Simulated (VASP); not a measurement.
# TaS2 with PBEsol: from relaxation to properties, part 6 of 7

What structure and properties does PBEsol give TaS2, and how near are they to the measured ones? The start is a cell from a database of measured crystal structures.

VASP 6.6.1, plane waves and PAW; the level of theory is named at each step.

Still holding for the runs below: The k-mesh is coarse for a metal. Spin-orbit coupling is off here; with elements this heavy it splits and shifts levels by tenths of an eV or more.

So far. Step 8 (Bands along the symmetry lines (PBEsol + SOC)): Of the bands kept, 4 cross the Fermi level on this path (spinor bands, one electron each). The relaxed cell has a = 3.296, c = 12.255 Å (conventional setting).

**9. Starting orbitals for the hybrid**

This step: PBEsol; plane waves and PAW (Ta_pv, S) (VASP 6.6.1).

A hybrid converges badly from random orbitals, so a cheap semilocal run writes a WAVECAR on the same mesh first.

INCAR

```
SYSTEM = TaS2
PREC = Accurate
ENCUT = 400
EDIFF = 1E-05
NELM = 100
ISMEAR = 0
SIGMA = 0.05
LREAL = .FALSE.
ALGO = Normal
GGA = PS
NBANDS = 29
LASPH = .TRUE.
LORBIT = 11
LWAVE = .TRUE.
LCHARG = .FALSE.
KPAR = 4
```

POSCAR

```
TaS2
1.0
    3.2957885858      0.0000000000      0.0000000000
   -1.6478942929      2.8542366408      0.0000000000
    0.0000000000      0.0000000000     12.2546584145
Ta S
2 4
Direct
    0.0000000000      0.0000000000      0.2500000000
    0.0000000000      0.0000000000      0.7500000000
    0.3333333333      0.6666666667      0.1228084195
    0.6666666667      0.3333333333      0.6228084195
    0.3333333333      0.6666666667      0.3771915805
    0.6666666667      0.3333333333      0.8771915805
```

KPOINTS

```
Automatic mesh
0
Gamma
5 5 2
0 0 0
```

The projector-augmented-wave data sets are Ta_pv and S (PBE family, release 64).

Started as:

```sh
$ mpirun -np 4 vasp_std
```

Output:

```text
[... set-up lines as in an earlier step ...]
 entering main loop
       N       E                     dE             d eps       ncg     rms          rms(c)
DAV:   1     0.305866503298E+03    0.30587E+03   -0.20695E+04   604   0.122E+03
DAV:   2    -0.340580671905E+02   -0.33992E+03   -0.33047E+03   726   0.322E+02
DAV:   3    -0.517971981247E+02   -0.17739E+02   -0.17402E+02   737   0.700E+01
DAV:   4    -0.521334690637E+02   -0.33627E+00   -0.33522E+00   760   0.102E+01
DAV:   5    -0.521411852601E+02   -0.77162E-02   -0.77130E-02   701   0.156E+00    0.286E+01
DAV:   6    -0.496237572348E+02    0.25174E+01   -0.99413E+00   704   0.167E+01    0.149E+01
DAV:   7    -0.493875376824E+02    0.23622E+00   -0.19203E+00   700   0.656E+00    0.408E+00
DAV:   8    -0.493557494372E+02    0.31788E-01   -0.29492E-01   744   0.300E+00    0.142E+00
DAV:   9    -0.493524081746E+02    0.33413E-02   -0.23314E-02   741   0.766E-01    0.804E-01
DAV:  10    -0.493503539435E+02    0.20542E-02   -0.20815E-02   760   0.770E-01    0.202E-01
DAV:  11    -0.493501302875E+02    0.22366E-03   -0.34070E-03   716   0.307E-01    0.717E-02
DAV:  12    -0.493501267815E+02    0.35060E-05   -0.16336E-04   720   0.845E-02    0.232E-02
DAV:  13    -0.493501397443E+02   -0.12963E-04   -0.13862E-05   460   0.238E-02    0.217E-02
DAV:  14    -0.493501401443E+02   -0.40006E-06   -0.60123E-06   440   0.125E-02
   1 F= -.49350140E+02 E0= -.49348529E+02  d E =-.322296E-02
 writing wavefunctions
```

The job ended after 15 s (4 MPI ranks of Intel Xeon Platinum 8488C (Sapphire Rapids), shared host; peak memory 0.79 GiB).

Parts of OUTCAR (step 9):

```text
   k-points           NKPTS =     10   k-points in BZ     NKDIM =     10   number of bands    NBANDS=     29

   NELECT =      46.0000    total number of electrons

 E-fermi :   4.7657

 k-point     1 :       0.0000    0.0000    0.0000
  band No.  band energies     occupation
    ...
     18       3.3678      2.00000
     19       3.3678      2.00000
     20       3.3977      2.00000
     21       3.3977      2.00000
     22       4.3143      2.00000
     23       5.1887      0.00000
     24       6.2803      0.00000
     25       7.8915      0.00000
     26       7.8919      0.00000
     27       8.0331      0.00000
    ...

  Total       -0.0059803     -0.0059803     -0.4036383      0.0000000     -0.0000000      0.0000000
  in kB       -0.0831157     -0.0831157     -5.6098646      0.0000000     -0.0000000      0.0000000
  external PRESSURE =      -1.9253653 kB  Pullay stress =       0.0000000 kB

 POSITION                                       TOTAL-FORCE (eV/Angst)
 -----------------------------------------------------------------------------------
      0.00000      0.00000      3.06366        -0.000000      0.000000     -0.000000
      0.00000      0.00000      9.19099         0.000000      0.000000     -0.000000
     -0.00000      1.90282      1.50498        -0.000000     -0.000000      0.036715
      1.64789      0.95141      7.63230         0.000000      0.000000      0.036715
     -0.00000      1.90282      4.62235        -0.000000     -0.000000     -0.036715
      1.64789      0.95141     10.74968         0.000000      0.000000     -0.036715
 -----------------------------------------------------------------------------------
    total drift:                               -0.000000     -0.000000      0.000000

  FREE ENERGIE OF THE ION-ELECTRON SYSTEM (eV)
  ---------------------------------------------------
  free  energy   TOTEN  =       -49.3501401443 eV

  energy  without entropy=      -49.3469171806  energy(sigma->0) =      -49.34852866

[... 7 parts as in an earlier step ...]

[... 9 further parts left out ...]
```

Numbers from this step:

```yaml
bands: 29
irreducible_k_points: 10
free_energy_toten: -49.35 eV
energy_at_zero_smearing: -49.35 eV
fermi_energy: 4.766 eV
pressure: -0.1925 GPa
```

The run ends at a pressure of -0.19 GPa, with forces up to 0.037 eV/Å.

**10. Bands along the symmetry lines (HSE06)**

This step: HSE06; plane waves and PAW (Ta_pv, S) (VASP 6.6.1).

HSE06 mixes in a quarter of exact exchange at short range, at far higher cost; in semiconductors this cures much of the gap error, while metals seldom gain.

INCAR

```
SYSTEM = TaS2
PREC = Accurate
ENCUT = 400
EDIFF = 1E-06
NELM = 100
ISMEAR = 0
SIGMA = 0.05
LREAL = .FALSE.
ALGO = Normal
LHFCALC = .TRUE.
AEXX = 0.25
GGA = PE
HFSCREEN = 0.2
LASPH = .TRUE.
NBANDS = 29
PRECFOCK = Fast
LORBIT = 11
LWAVE = .FALSE.
LCHARG = .FALSE.
KPAR = 4
```

POSCAR is that of step 9.

KPOINTS is that of step 9.

KPOINTS_OPT

```
Line mode
6
Line-mode
Reciprocal
  0.00000000   0.00000000   0.00000000 GAMMA
  0.50000000   0.00000000   0.00000000 M

  0.50000000   0.00000000   0.00000000 M
  0.33333333   0.33333333   0.00000000 K

  0.33333333   0.33333333   0.00000000 K
  0.00000000   0.00000000   0.00000000 GAMMA

  0.00000000   0.00000000   0.00000000 GAMMA
  0.00000000   0.00000000   0.50000000 A

  0.00000000   0.00000000   0.50000000 A
  0.50000000   0.00000000   0.50000000 L

  0.50000000   0.00000000   0.50000000 L
  0.33333333   0.33333333   0.50000000 H

  0.33333333   0.33333333   0.50000000 H
  0.00000000   0.00000000   0.50000000 A

  0.50000000   0.00000000   0.50000000 L
  0.50000000   0.00000000   0.00000000 M

  0.33333333   0.33333333   0.00000000 K
  0.33333333   0.33333333   0.50000000 H
```

The WAVECAR or CHGCAR of an earlier step is read.

Started as:

```sh
$ mpirun -np 4 vasp_std
```

Output:

```text
[banner, memory and clock lines left out]
running    4 mpi-ranks, on    1 nodes
 distrk:  each k-point on    1 cores,    4 groups
 distr:  one band on    1 cores,    1 groups

 POSCAR found type information on POSCAR TaS
 POSCAR found :  2 types and       6 ions
 LDA part: xc-table for (Slater+PW92), standard interpolation
 found WAVECAR, reading the header
 POSCAR, INCAR and KPOINTS ok, starting setup
 FFT: planning ... GRIDC
 FFT: planning ... GRID_SOFT
 FFT: planning ... GRID
 reading WAVECAR
 the WAVECAR file was read successfully
 initial charge from wavefunction
 entering main loop
       N       E                     dE             d eps       ncg     rms          rms(c)
DAV:   1    -0.549605174021E+02   -0.54961E+02   -0.13368E+00   636   0.638E+00    0.311E+00
DAV:   2    -0.549235698152E+02    0.36948E-01   -0.15640E-01   620   0.288E+00    0.249E+00
DAV:   3    -0.549265179831E+02   -0.29482E-02   -0.62819E-02   640   0.124E+00    0.172E+00
DAV:   4    -0.549259152544E+02    0.60273E-03   -0.54367E-03   663   0.433E-01    0.907E-01
DAV:   5    -0.549254912629E+02    0.42399E-03   -0.29828E-03   655   0.269E-01    0.494E-01
DAV:   6    -0.549256057784E+02   -0.11452E-03   -0.55685E-04   702   0.112E-01    0.302E-01
DAV:   7    -0.549255692721E+02    0.36506E-04   -0.75788E-05   656   0.549E-02    0.189E-01
DAV:   8    -0.549255714267E+02   -0.21546E-05   -0.32416E-05   666   0.293E-02    0.999E-02
DAV:   9    -0.549255694253E+02    0.20014E-05   -0.53699E-06   651   0.148E-02    0.529E-02
DAV:  10    -0.549255696173E+02   -0.19205E-06   -0.26640E-06   546   0.845E-03
   1 F= -.54925570E+02 E0= -.54923450E+02  d E =-.423958E-02
 Start KPOINTS_OPT (optional k-point list driver)
k-point batch [1-10\54]
       N       E                     dE             ncg
DAV:   1    -0.181621264839E+03   -0.10474E+05      604
DAV:   2    -0.402380983896E+04   -0.38422E+04      686
DAV:   3    -0.437703379432E+04   -0.35322E+03      691
DAV:   4    -0.440017681375E+04   -0.23143E+02      734
DAV:   5    -0.440129612802E+04   -0.11193E+01      711
DAV:   6    -0.440137371821E+04   -0.77590E-01      722
DAV:   7    -0.440138056413E+04   -0.68459E-02      670
DAV:   8    -0.440138135688E+04   -0.79275E-03      680
DAV:   9    -0.440138146509E+04   -0.10820E-03      478
DAV:  10    -0.440138148114E+04   -0.16055E-04      430
DAV:  11    -0.440138148364E+04   -0.24999E-05      422
DAV:  12    -0.440138148404E+04   -0.40255E-06      422
[...]
k-point batch [51-54\54]
       N       E                     dE             ncg
DAV:   1     0.915170134535E+04   -0.67663E+04      248
DAV:   2     0.771616239660E+04   -0.14355E+04      276
DAV:   3     0.759726884601E+04   -0.11889E+03      283
DAV:   4     0.759266574391E+04   -0.46031E+01      304
DAV:   5     0.759254017984E+04   -0.12556E+00      276
DAV:   6     0.759253580013E+04   -0.43797E-02      260
DAV:   7     0.759253559875E+04   -0.20138E-03      276
DAV:   8     0.759253557958E+04   -0.19169E-04      244
DAV:   9     0.759253557770E+04   -0.18754E-05      212
DAV:  10     0.759253557755E+04   -0.15859E-06      156
```

The job ended after 50 min (4 MPI ranks; peak memory 1.4 GiB).

OUTCAR, selected parts (step 10):

```text
   k-points           NKPTS =     10   k-points in BZ     NKDIM =     50   number of bands    NBANDS=     29

   NELECT =      46.0000    total number of electrons

  exchange ACFDT corr.  =         0.00000000  see jH, gK, PRB 81, 115126

 E-fermi :   4.8507

 k-point     1 :       0.0000    0.0000    0.0000
  band No.  band energies     occupation
    ...
     18       2.8173      2.00000
     19       2.8173      2.00000
     20       2.8527      2.00000
     21       2.8527      2.00000
     22       3.7991      2.00000
     23       5.4717      0.00000
     24       6.6408      0.00000
     25       8.3369      0.00000
     26       8.3370      0.00000
     27       8.5187      0.00000
    ...

 POSITION                                       TOTAL-FORCE (eV/Angst)
 -----------------------------------------------------------------------------------
      0.00000      0.00000      3.06366        -0.000000      0.000000     -0.000000
      0.00000      0.00000      9.19099         0.000000     -0.000000     -0.000000
     -0.00000      1.90282      1.50498         0.000000      0.000000      0.266335
      1.64789      0.95141      7.63230        -0.000000     -0.000000      0.266335
     -0.00000      1.90282      4.62235         0.000000      0.000000     -0.266335
      1.64789      0.95141     10.74968        -0.000000     -0.000000     -0.266335
 -----------------------------------------------------------------------------------
    total drift:                               -0.000011     -0.000006      0.000048

  FREE ENERGIE OF THE ION-ELECTRON SYSTEM (eV)
  ---------------------------------------------------
  free  energy   TOTEN  =       -54.9255696173 eV

  energy  without entropy=      -54.9213300351  energy(sigma->0) =      -54.92344983

[... 8 parts as in an earlier step ...]

[... 8 further parts left out ...]
```

Numbers from this step:

| Item | Value |
| --- | --- |
| SCF cycles | 10 |
| free energy (TOTEN) | -54.9256 eV |
| energy at zero smearing | -54.9234 eV |
| Fermi energy | 4.851 eV |

Electronic bands along the path, in eV, zero at the Fermi level; # counts the bands kept:

```csv
point,#9,#10,#11,#12,#13,#14,#15,#16
Γ,-2.03,-2.00,-2.00,-1.05,0.62,1.79,3.49,3.50
0.60 of the way,-2.84,-2.46,-2.31,-1.54,-0.69,-0.41,3.20,3.44
M,-3.13,-2.11,-1.88,-1.84,-0.86,-0.54,4.12,4.18
0.40 of the way,-3.21,-2.99,-2.87,-2.02,-0.34,-0.06,3.79,3.86
K,-4.04,-3.51,-2.79,-2.79,0.64,0.64,2.69,2.73
0.60 of the way,-2.85,-2.77,-2.14,-1.22,-0.05,0.06,2.85,3.28
Γ,-2.03,-2.00,-2.00,-1.05,0.62,1.79,3.50,3.52
0.40 of the way,-2.03,-2.00,-2.00,-1.36,0.84,1.73,3.50,3.51
A,-2.02,-2.02,-2.02,-2.02,1.39,1.39,3.54,3.54
0.40 of the way,-2.77,-2.77,-1.94,-1.94,0.26,0.26,3.33,3.33
L,-2.53,-2.53,-1.99,-1.99,-0.64,-0.64,4.15,4.15
0.40 of the way,-3.05,-3.05,-2.52,-2.52,-0.16,-0.16,3.82,3.82
H,-3.76,-3.76,-2.75,-2.75,0.66,0.66,2.71,2.71
0.40 of the way,-3.13,-3.13,-2.01,-2.01,-0.40,-0.40,3.25,3.26
A,-2.02,-2.02,-2.02,-2.02,1.39,1.39,3.54,3.54
jump to L,-2.53,-2.53,-1.99,-1.99,-0.64,-0.64,4.15,4.15
0.40 of the way,-2.89,-2.15,-2.06,-1.93,-0.74,-0.57,4.13,4.17
M,-3.13,-2.11,-1.88,-1.84,-0.86,-0.54,4.12,4.18
jump to K,-4.04,-3.51,-2.79,-2.79,0.64,0.64,2.69,2.73
0.60 of the way,-3.92,-3.61,-2.76,-2.76,0.65,0.65,2.70,2.72
H,-3.76,-3.76,-2.75,-2.75,0.66,0.66,2.71,2.71
```

Of the projections kept (Ta, S), the largest for each band there; the rest of the weight can lie on other orbitals:

```csv
point,#9,#10,#11,#12,#13,#14,#15,#16
Γ,S 0.60,S 0.59,S 0.59,S 0.95,Ta 0.85,Ta 0.73,Ta 0.68,Ta 0.68
M,S 0.79,S 0.87,S 0.86,S 0.83,Ta 0.82,Ta 0.73,Ta 0.99,Ta 0.98
K,S 0.87,S 0.86,S 0.73,S 0.73,Ta 0.80,Ta 0.80,Ta 0.96,Ta 0.97
Γ,S 0.60,S 0.59,S 0.59,S 0.95,Ta 0.85,Ta 0.73,Ta 0.68,Ta 0.67
A,S 0.60,S 0.60,S 0.60,S 0.60,Ta 0.72,Ta 0.72,Ta 0.64,Ta 0.64
L,S 0.78,S 0.78,S 0.87,S 0.87,Ta 0.73,Ta 0.73,Ta 0.98,Ta 0.98
```

Force by atom:

```csv
atom,x (eV/Å),y (eV/Å),z (eV/Å),size
Ta1,0.000,0.000,0.000,0.000
Ta2,0.000,0.000,0.000,0.000
S3,0.000,0.000,0.266,0.266
S4,0.000,0.000,0.266,0.266
S5,0.000,0.000,-0.266,0.266
S6,0.000,0.000,-0.266,0.266
```

There is no gap at this level.

Of the bands kept, 2 cross the Fermi level on this path.

(Part 6 of 7 ends here.)

[Lines on the potential files, build, host, timing and source positions are cut from VASP's logs without a mark.]

[Logs are printed without paths, hosts, clocks, repeated set-up lines and the standing remarks that a program may print on its own settings, such as how far it seeks lower states.]

[Hosts, paths, dates, database ids (printed as entryN), source tags and the programs' standing remarks are cut or masked in the printed files.]

[A measured line is paired with the nearest computed mode of its activity, which favours agreement.]

[In band tables of VASP the shares of atoms and orbitals are scaled to a sum of 1 inside the atoms' spheres.]
